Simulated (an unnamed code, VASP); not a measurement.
**NbTe: VASP beside the unnamed code**

```xyz
2
Lattice="3.7030 0.0000 0.0000 -1.8515 3.2069 0.0000 0.0000 0.0000 3.6942" Properties=species:S:1:pos:R:3 pbc="T T T"
Te    1.8537    1.0567   -0.0208
Nb    0.0075   -0.0087    1.8724
```

Change from the starting cell: atoms moved at random, drawn with an rms of 0.05 Å.

Alike in both runs: task single point; functional PBE; k mesh 8 × 8 × 7; occupations fermi-dirac, width 0.05 eV; no spin polarisation.

|  | VASP | unnamed code |
| --- | --- | --- |
| version | VASP 6.6.1 | unnamed code |
| potentials or method | VASP PAW PBE potentials, release 64 (Te, Nb_sv) | unnamed-code PAW |
| plane-wave cutoff (eV) | 520 | 420 |
| valence electrons in the cell | 19 | 29 |

|  | VASP | unnamed code | unnamed code less VASP |
| --- | --- | --- | --- |
| gap on the k mesh at the Fermi level (eV) | none | none | - |
| pressure (GPa) | -0.7 | -0.5 | +0.23 |
| largest component of the traceless stress (GPa) | 0.39 | 0.43 | +0.046 |
| rms of the force components (eV/Å) | 0.257 | 0.259 | +0.0018 |

Atom by atom the forces differ by 0.002 eV/Å (rms over components). A gap of «none» marks a metal or a gap that the smearing closes. With one functional, cell and mesh, what is left measures potentials, basis and numerics. The two sets of potentials don't hold the same shells in valence.

The runs have no spin-orbit coupling, so splittings on Te are missing.

Run times:

|  | VASP | unnamed code |
| --- | --- | --- |
| wall time | not given | 9.7 s |
| run on | 1 core | 2 threads |
| processor | Intel Xeon Platinum 8259CL (Skylake/Cascade Lake) | Arm Neoverse V2 |
| launch command | `mpirun -np 1 vasp_std > vasp.out` | `dft run input.yaml --threads 2 --pin off --max-ram 5120MiB --backend cpu --events-out ev --progress --plain --runs-dir out` |

Each run was timed once on a host shared with other jobs, which can slow it. A run may also have computed things that aren't shown. The unnamed code was a development build.
